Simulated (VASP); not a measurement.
# Si32Cl (a cell with a defect) in VASP: single point with PBE

Aim: the single point of Si32Cl (a cell with a defect) with PBE.

Program: VASP 6.6.1. These are calculated values, not measurements. Logs are shortened: lines on timing, memory, paths and dates and some standing lists are left out, and cuts for length are marked.

## (1) The cell of the first run

The cell holds a defect, 33 atoms: a = 9.474 Å, b = 9.474 Å, c = 9.474 Å, α = 109.47°, β = 109.47°, γ = 109.47°.

## (2) Single point, PBE, collinear spin

Input file INCAR:

```
SYSTEM = Si32Cl
PREC = Accurate ; ENCUT = 400
EDIFF = 1E-6 ; ISMEAR = -1
SIGMA = 0.01 ; LREAL = Auto
LASPH = .TRUE. ; NELM = 200
ALGO = Normal ; ISIF = 2
LWAVE = .FALSE. ; LCHARG = .FALSE.
ISPIN = 2 ; MAGMOM = 0.02 0.02 0.02 0.02 0.02 0.02 0.02 0.02 0.02 0.02 0.02 0.02 0.02 0.02 0.02 0.02 0.01 0.02 0.02 0.02 0.02 0.02 0.02 0.02 0.01 0.02 0.01 0.02 0.02 0.02 0.02 0.02 0.01
LORBIT = 11 ; NUPDOWN = 1.0
GGA = PE ; NBANDS = 94
GGA_COMPAT = .FALSE.
```

Input file KPOINTS:

```
regular mesh
0
G
  1 1 1
  0 0 0
```

Input file POSCAR:

```
Si32Cl
1.0
   -5.4697269702      5.4697269702      5.4697269702
    5.4697269702     -5.4697269702      5.4697269702
    5.4697269702      5.4697269702     -5.4697269702
Si Cl
32 1
Direct
   -0.0032952183     -0.0003893925      0.2481787527
    0.0037689812      0.2493722309      0.0033921732
    0.0040481779      0.5031372945      0.7500308547
   -0.0033080746      0.7474821995      0.5001298338
    0.2479791280     -0.0005647303     -0.0036184390
    0.2528700614      0.2534196268      0.7539748996
    0.2477418016      0.4957471758      0.4998791504
    0.2399268853      0.7393795913      0.2399455279
    0.4990551903     -0.0013974653      0.7599476353
    0.4993476345      0.2599789535      0.4992241787
    0.5002467769      0.4962791905      0.2479960664
    0.5003368371      0.7475536247     -0.0030717979
    0.7602261426     -0.0006530059      0.4996865366
    0.7542786962      0.2538005336      0.2528182724
    0.7501907239      0.5031296065      0.0036665979
    0.7542889804      0.7524305238      0.7543841491
    0.0095026330      0.0012352977      0.5018267334
    0.0000212495      0.2490813223      0.2504098472
   -0.0132262796      0.4859530776     -0.0135426302
    0.0001031333      0.7501116783      0.7497710693
    0.2397489817     -0.0004219675      0.2397059831
    0.2510190972      0.2494041343      0.0000864586
    0.2511968148      0.4996256946      0.7500317385
    0.2397229450      0.7391414197      0.4998399763
    0.5019973661      0.0013857639      0.0099637405
    0.5001503924      0.2542381363      0.7546424673
    0.5019020100      0.5098646982      0.5018945829
    0.5003684349      0.7399259015      0.2404604823
    0.7543313558     -0.0005158987      0.7545209238
    0.7546902510      0.2544794053      0.5000178917
    0.7501064374      0.4998034600      0.2507324311
    0.7501859231      0.7502680150      0.0003687193
    0.4849742382     -0.0141934517      0.4855538347
```

Potentials or basis: VASP PAW PBE potentials, release 64 (Si, Cl).

On the command line:

```console
cat potpaw_PBE.64/Si/POTCAR potpaw_PBE.64/Cl/POTCAR > POTCAR
mpirun -np 1 vasp_gam > vasp.out
```

OUTCAR:

```text
SYSTEM = Si32Cl
   PREC = Accurate
   ENCUT = 400
   EDIFF = 1E-6
   ISMEAR = -1
   LREAL = Auto
   LASPH = .TRUE.
   NELM = 200
   ISIF = 2
   ISPIN = 2
   LORBIT = 11
   NUPDOWN = 1.0
   GGA = PE

 ion  position               nearest neighbor table
   1  0.997  1.000  0.248-  21 2.33  18 2.35  32 2.35  17 2.36
   2  0.004  0.249  0.003-  22 2.35  18 2.35  19 2.35  29 2.36
   3  0.004  0.503  0.750-  23 2.35  20 2.35  19 2.35  30 2.36
   4  0.997  0.747  0.500-  24 2.33  20 2.35  31 2.35  17 2.36
   5  0.248  0.999  0.996-  21 2.33  22 2.35  20 2.35  25 2.36
   6  0.253  0.253  0.754-  26 2.34  22 2.35  23 2.35  17 2.36
   7  0.248  0.496  0.500-  24 2.33  23 2.35  18 2.35  27 2.36
   8  0.240  0.739  0.240-  33 2.33  19 2.40  24 2.46  28 2.46  21 2.47
   9  0.499  0.999  0.760-  25 2.35  29 2.43  26 2.44  24 2.46  33 2.52
  10  0.499  0.260  0.499-  27 2.35  30 2.43  26 2.44  21 2.46  33 2.51
  11  0.500  0.496  0.248-  28 2.33  31 2.35  22 2.35  27 2.36
  12  0.500  0.748  0.997-  28 2.33  32 2.35  23 2.35  25 2.36
  13  0.760  0.999  0.500-  17 2.35  29 2.43  30 2.43  28 2.46  33 2.52
  14  0.754  0.254  0.253-  30 2.34  31 2.35  18 2.35  25 2.36
  15  0.750  0.503  0.004-  31 2.35  32 2.35  19 2.35  26 2.36
  16  0.754  0.752  0.754-  29 2.34  32 2.35  20 2.35  27 2.36
  17  0.010  0.001  0.502-  13 2.35   1 2.36   4 2.36   6 2.36
  18  0.000  0.249  0.250-   1 2.35   7 2.35  14 2.35   2 2.35
  19  0.987  0.486  0.986-   2 2.35   3 2.35  15 2.35   8 2.40
  20  0.000  0.750  0.750-   4 2.35   5 2.35  16 2.35   3 2.35
  21  0.240  1.000  0.240-   1 2.33   5 2.33  10 2.46   8 2.47  33 2.76
  22  0.251  0.249  0.000-   5 2.35  11 2.35   6 2.35   2 2.35
  23  0.251  0.500  0.750-   7 2.35  12 2.35   6 2.35   3 2.35
  24  0.240  0.739  0.500-   4 2.33   7 2.33   9 2.46   8 2.46  33 2.77
  25  0.502  0.001  0.010-   9 2.35   5 2.36  12 2.36  14 2.36
  26  0.500  0.254  0.755-   6 2.34  15 2.36   9 2.44  10 2.44  33 2.86
  27  0.502  0.510  0.502-  10 2.35   7 2.36  11 2.36  16 2.36
  28  0.500  0.740  0.240-  12 2.33  11 2.33  13 2.46   8 2.46  33 2.77
  29  0.754  0.999  0.755-  16 2.34   2 2.36  13 2.43   9 2.43  33 2.87
  30  0.755  0.254  0.500-  14 2.34   3 2.36  13 2.43  10 2.43  33 2.87
  31  0.750  0.500  0.251-  11 2.35   4 2.35  14 2.35  15 2.35
  32  0.750  0.750  0.000-  12 2.35   1 2.35  16 2.35  15 2.35
  33  0.485  0.986  0.486-   8 2.33  10 2.51   9 2.52  13 2.52  21 2.76  24 2.77  28 2.77  26 2.86
                            30 2.87  29 2.87

  LATTYP: Found a body centered cubic cell.
 ALAT       =    10.9394539404

  Lattice vectors:

 A1 = (  -5.4697269702,   5.4697269702,   5.4697269702)
 A2 = (   5.4697269702,  -5.4697269702,   5.4697269702)
 A3 = (   5.4697269702,   5.4697269702,  -5.4697269702)

Analysis of symmetry for initial positions (statically):
=====================================================================
 Subroutine PRICEL returns:
 Original cell was already a primitive cell.

 Routine SETGRP: Setting up the symmetry group for a
 body centered cubic supercell.

 Subroutine GETGRP returns: Found  1 space group operations
 (whereof  1 operations were pure point group operations)
 out of a pool of 48 trial point group operations.

The static configuration has the point symmetry C_1 .

Analysis of symmetry for dynamics (positions and initial velocities):
=====================================================================
 Subroutine PRICEL returns:
 Original cell was already a primitive cell.

 Routine SETGRP: Setting up the symmetry group for a
 body centered cubic supercell.

 Subroutine GETGRP returns: Found  1 space group operations
 (whereof  1 operations were pure point group operations)
 out of a pool of 48 trial point group operations.

The dynamic configuration has the point symmetry C_1 .

Analysis of structural, dynamic, and magnetic symmetry:
=====================================================================
 Subroutine PRICEL returns:
 Original cell was already a primitive cell.

 Routine SETGRP: Setting up the symmetry group for a
 body centered cubic supercell.

 Subroutine GETGRP returns: Found  1 space group operations
 (whereof  1 operations were pure point group operations)
 out of a pool of 48 trial point group operations.

The overall configuration has the point symmetry C_1 .
[... 121 lines left out ...]
   total plane-waves  NPLWV = 262144
   dimension x,y,z NGX =    64 NGY =   64 NGZ =   64
   dimension x,y,z NGXF=   128 NGYF=  128 NGZF=  128
   ions per type =              32   1
   NGX,Y,Z   is equivalent  to a cutoff of  11.23, 11.23, 11.23 a.u.
   NGXF,Y,Z  is equivalent  to a cutoff of  22.46, 22.46, 22.46 a.u.
 SYSTEM =  Si32Cl
   PREC   = accura    normal or accurate (medium, high low for compatibility)
   ISTART =      0    job   : 0-new  1-cont  2-samecut
   ICHARG =      2    charge: 1-file 2-atom 10-const
   ISPIN  =      2    spin polarized calculation?
   LNONCOLLINEAR =      F non collinear calculations
   LSORBIT =      F    spin-orbit coupling
   LASPH  =      T    aspherical Exc in radial PAW
   ENCUT  =  400.0 eV  29.40 Ry    5.42 a.u.  15.45 15.45 15.45*2*pi/ulx,y,z
   NELM   =    200;   NELMIN=  2; NELMDL= -5     # of ELM steps
   EDIFF  = 0.1E-05   stopping-criterion for ELM
   LREAL  =      T    real-space projection
   EDIFFG = 0.1E-04   stopping-criterion for IOM
   NSW    =      0    number of steps for IOM
   IBRION =     -1    ionic relax: 0-MD 1-quasi-New 2-CG
   NFREE  =      0    steps in history (QN), initial steepest desc. (CG)
   ISIF   =      2    stress and relaxation
   ISYM   =      2    0-nonsym 1-usesym 2-fastsym
   POTIM  = 0.5000    time-step for ionic-motion
   TEBEG  =    0.0;   TEEND  =   0.0 temperature during run
   PSTRESS=    0.0 pullay stress
   NELECT =     135.0000    total number of electrons
   NUPDOWN=       1.0000    fix difference up-down
   EMIN   =  10.00;   EMAX   =-10.00  energy-range for DOS
   EFERMI =   0.00;   METHOD = LEGACY
   ISMEAR =    -1;   SIGMA  =   0.01  broadening in eV -4-tet -1-fermi 0-gaus
   EFERMI_NEDOS =   21; number of points for ismear=-14 and -15
   IALGO  =     38    algorithm
   IMIX   =      4    mixing-type and parameters
     AMIX     =   0.40;   BMIX     =  1.00
     AMIX_MAG =   1.60;   BMIX_MAG =  1.00
  volume/ion in A,a.u.               =      19.84       133.86
  Fermi-wavevector in a.u.,A,eV,Ry     =   0.967239  1.827817 12.728947  0.935551
  Thomas-Fermi vector in A             =   2.097108
   LORBIT       =     11    0 simple, 1 ext, 2 COOP (PROOUT), +10 PAW based schemes
   GGA     = PE    functional components
   LHFCALC =     F    Hartree Fock is set to
   AEXX    =    0.0000 exact exchange contribution
   IVDW    =     0    specifies the selected vdW correction
   LEPSILON=     F    determine dielectric tensor
   LRPA    =     F    only Hartree local field effects (RPA)
 spin polarized calculation
  energy-cutoff  :      400.00
  volume of cell :      654.57
 maximum number of plane-waves:      5997
 NGX is ok and might be reduce to    64
   NGX = 31   NGY = 31   NGZ = 31

 number of electron     134.9999997 magnetization       1.0000141

 Free energy of the ion-electron system (eV)
  ---------------------------------------------------
  ext. energy  EPLUGINS =         0.00000000
  ---------------------------------------------------
  free energy    TOTEN  =      -167.95607719 eV

  energy without entropy =     -167.93724759  energy(sigma->0) =     -167.94666239

 E-fermi :   5.9285     XC(G=0):  -9.4351

 val. band max:        5.9250513870   @ k =   0.0000   0.0000   0.0000
 cond. band min:       6.4965263232   @ k =   0.0000   0.0000   0.0000
 fundamental gap:      0.5714749362
 Fermi energy:         6.1409167790

 spin component 1

 k-point     1 :       0.0000    0.0000    0.0000
  band No.  band energies     occupation
      1     -11.3657      1.00000
      2      -5.8504      1.00000
      3      -4.2799      1.00000
      4      -4.1991      1.00000
      5      -4.1943      1.00000
      6      -4.0765      1.00000
[... 71 lines left out ...]
     78       8.2453      0.00000
     79       8.2463      0.00000
 Fermi energy:         5.9285090697

 spin component 2

 k-point     1 :       0.0000    0.0000    0.0000
  band No.  band energies     occupation
      1     -11.3520      1.00000
      2      -5.8183      1.00000
      3      -4.2456      1.00000
      4      -4.1662      1.00000
      5      -4.1618      1.00000
      6      -4.0409      1.00000
[... 71 lines left out ...]
     78       8.2642      0.00000
     79       8.2645      0.00000
 [bands above 79 left out]

------------------------ aborting loop because EDIFF is reached ----------------------------------------

  FORCE on cell =-STRESS in cart. coord.  units (eV):
  Direction    XX          YY          ZZ          XY          YZ          ZX
  --------------------------------------------------------------------------------------
  -------------------------------------------------------------------------------------
  Total       14.0943157     14.0125187     14.2520063      0.0550213     -0.0600623      0.0709312
  in kB       34.4982957     34.2980834     34.8842709      0.1346742     -0.1470130      0.1736165
  external PRESSURE =      34.5602167 kB  Pullay stress =       0.0000000 kB

 VOLUME and BASIS-vectors are now :
 -----------------------------------------------------------------------------
  energy-cutoff  :      400.00
  volume of cell :      654.57
      direct lattice vectors                 reciprocal lattice vectors
    -5.469726970  5.469726970  5.469726970     0.000000000  0.091412241  0.091412241
     5.469726970 -5.469726970  5.469726970     0.091412241  0.000000000  0.091412241
     5.469726970  5.469726970 -5.469726970     0.091412241  0.091412241  0.000000000

 POSITION                                       TOTAL-FORCE (eV/Angst)
 -----------------------------------------------------------------------------------
      1.37336      1.34158      9.56183         0.087174      0.058389     -0.037399
      1.36194     -1.32483      1.36606        -0.026090     -0.233719     -0.062521
      6.83235      1.37258     -1.32830        -0.023338     -0.056071     -0.242535
      1.37246      4.09868      6.80458         0.097617     -0.038432      0.060909
      9.56020      1.33968      1.37308         0.001305      0.069288      0.065154
      4.12704      4.12103     -1.35477        -0.035101     -0.089056     -0.096723
[... 25 lines left out ...]
      0.00247      0.00157      8.20506        -0.060804      0.001251      0.026063
      5.39526     -0.08357      5.38892         0.405635      0.437981      0.407805
 -----------------------------------------------------------------------------------
    total drift:                               -0.004855     -0.000821     -0.004946

  FREE ENERGIE OF THE ION-ELECTRON SYSTEM (eV)
  ---------------------------------------------------
  free  energy   TOTEN  =      -167.9560771947 eV

  energy  without entropy=     -167.9372475931  energy(sigma->0) =     -167.94666239

 total charge

# of ion       s       p       d       tot
------------------------------------------
    1        0.744   0.959   0.000   1.702
    2        0.745   0.949   0.000   1.694
    3        0.745   0.949   0.000   1.694
    4        0.744   0.959   0.000   1.702
    5        0.744   0.958   0.000   1.702
    6        0.743   0.956   0.000   1.699
[... 25 lines left out ...]
   32        0.739   0.956   0.000   1.695
   33        1.635   3.525   0.000   5.160
--------------------------------------------------
tot         25.522  33.483   0.000  59.004

 magnetization (x)

# of ion       s       p       d       tot
------------------------------------------
    1        0.000   0.014   0.000   0.015
    2        0.000   0.016   0.000   0.016
    3        0.000   0.015   0.000   0.016
    4        0.000   0.014   0.000   0.014
    5        0.000   0.014   0.000   0.015
    6        0.001   0.015   0.000   0.016
[... 25 lines left out ...]
   32        0.000   0.014   0.000   0.014
   33        0.000   0.007   0.000   0.007
--------------------------------------------------
tot          0.011   0.448   0.000   0.459
```

Wall time 7.5 min (1 thread of Intel Xeon 8259CL, shared host); peak memory 0.72 GiB.

What came out:

| Property | Result |
| --- | --- |
| Free energy | -167.9561 eV |
| Pressure | 3.5 GPa |
| Largest force | 0.723 eV/Å |
| Net moment | 1.00 μB per cell |
| Site moments | Si +0.01, +0.02 (each value once); Cl +0.01 μB |
| Valence electrons inside the program's atomic spheres | Si 1.70, 1.69, 1.60, 1.64, 1.63, 1.66 (each value once); Cl 5.16 |

Forces in eV/Å, atoms in the order of the input:
```
Si   0.087  0.058 -0.037
Si  -0.026 -0.234 -0.063
Si  -0.023 -0.056 -0.243
Si   0.098 -0.038  0.061
Si   0.001  0.069  0.065
Si  -0.035 -0.089 -0.097
Si   0.000  0.074  0.075
Si  -0.315 -0.335 -0.334
Si  -0.053 -0.067  0.069
Si  -0.044  0.065 -0.064
Si   0.087  0.075 -0.027
Si   0.081 -0.027  0.078
Si   0.079 -0.081 -0.085
Si  -0.083 -0.095 -0.068
Si  -0.225 -0.048 -0.051
Si  -0.075 -0.071 -0.093
Si  -0.154  0.110  0.112
Si   0.011 -0.051  0.023
Si   0.153  0.164  0.172
Si   0.004  0.017 -0.045
Si  -0.122  0.315 -0.088
Si  -0.003 -0.050  0.028
Si  -0.004  0.021 -0.045
Si  -0.116 -0.094  0.313
Si   0.076  0.095 -0.134
Si  -0.103  0.050  0.065
Si   0.067 -0.127  0.089
Si   0.279 -0.109 -0.099
Si   0.036 -0.068  0.065
Si   0.042  0.058 -0.080
Si  -0.062  0.028  0.005
Si  -0.061  0.001  0.026
Cl   0.406  0.438  0.408
```

Caveat: the k points lie up to 0.81 Å⁻¹ apart, too coarse for converged energies, forces and pressures; the total moment is fixed, so each spin has its own Fermi level and the state may be an excited one.
